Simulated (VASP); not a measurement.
A run of VASP 6.6.1:

The input INCAR:

```
SYSTEM = Mg2Rh
  PREC = Accurate
  ENCUT = 500
  EDIFF = 1E-6
  ISMEAR = 0
  SIGMA = 0.05
  LREAL = .FALSE.
  LASPH = .TRUE.
  NELM = 60
  ALGO = Fast
  ISIF = 2
  LWAVE = .FALSE.
  LCHARG = .FALSE.
  MAGMOM = 0 0 0 0 0 0 0 0 0 0 0 0 0 0 0 0 0 0
  LORBIT = 11
  LSORBIT = .TRUE.
  GGA_COMPAT = .FALSE.
  LMAXMIX = 4
  GGA = B5
  ALDAX = 1.0
  AGGAX = 1.0
  AGGAC = 1.0
  ALDAC = 0.0
  IVDW = 11
  VDW_S6 = 1.0
  VDW_S8 = 1.682
  VDW_SR = 1.094
  VDW_SR8 = 1.0
```

Contents of KPOINTS:

```
regular mesh
0
G
  6 6 3
  0 0 0
```

POSCAR

```
Mg2Rh
1.0
    0.0000000000     -3.1719009300      0.0000000000
   -3.1719009300      0.0000000000      0.0000000000
    0.0000000000      0.0000000000    -10.1085878900
Mg Rh
4 2
Direct
    0.5171000000      0.5726960000      0.8753030000
    0.0718710000      0.9405760000      0.3233350000
    0.5045000000      0.5395330000      0.1419360000
    0.0220650000      0.9797210000      0.6543880000
    0.4299230000      0.4587860000      0.4897110000
    0.9954100000      0.9901120000      0.0000780000
```

Potentials or basis: VASP PAW PBE potentials, release 64 (Mg, Rh).

Run with:

```bash
$ cat potpaw_PBE.64/Mg/POTCAR potpaw_PBE.64/Rh/POTCAR > POTCAR
$ mpirun -np 1 vasp_ncl > vasp.out
```

Hardware: 1 thread of Intel(R) Xeon(R) Platinum 8488C (Sapphire Rapids) (shared host).

Task: Estimate the wall time of this run.

Result: Wall time 8.1 min on 1 thread of Intel(R) Xeon(R) Platinum 8488C (Sapphire Rapids) (shared host), peak memory 0.73 GiB. Counts: scf iterations 15, k points 108.
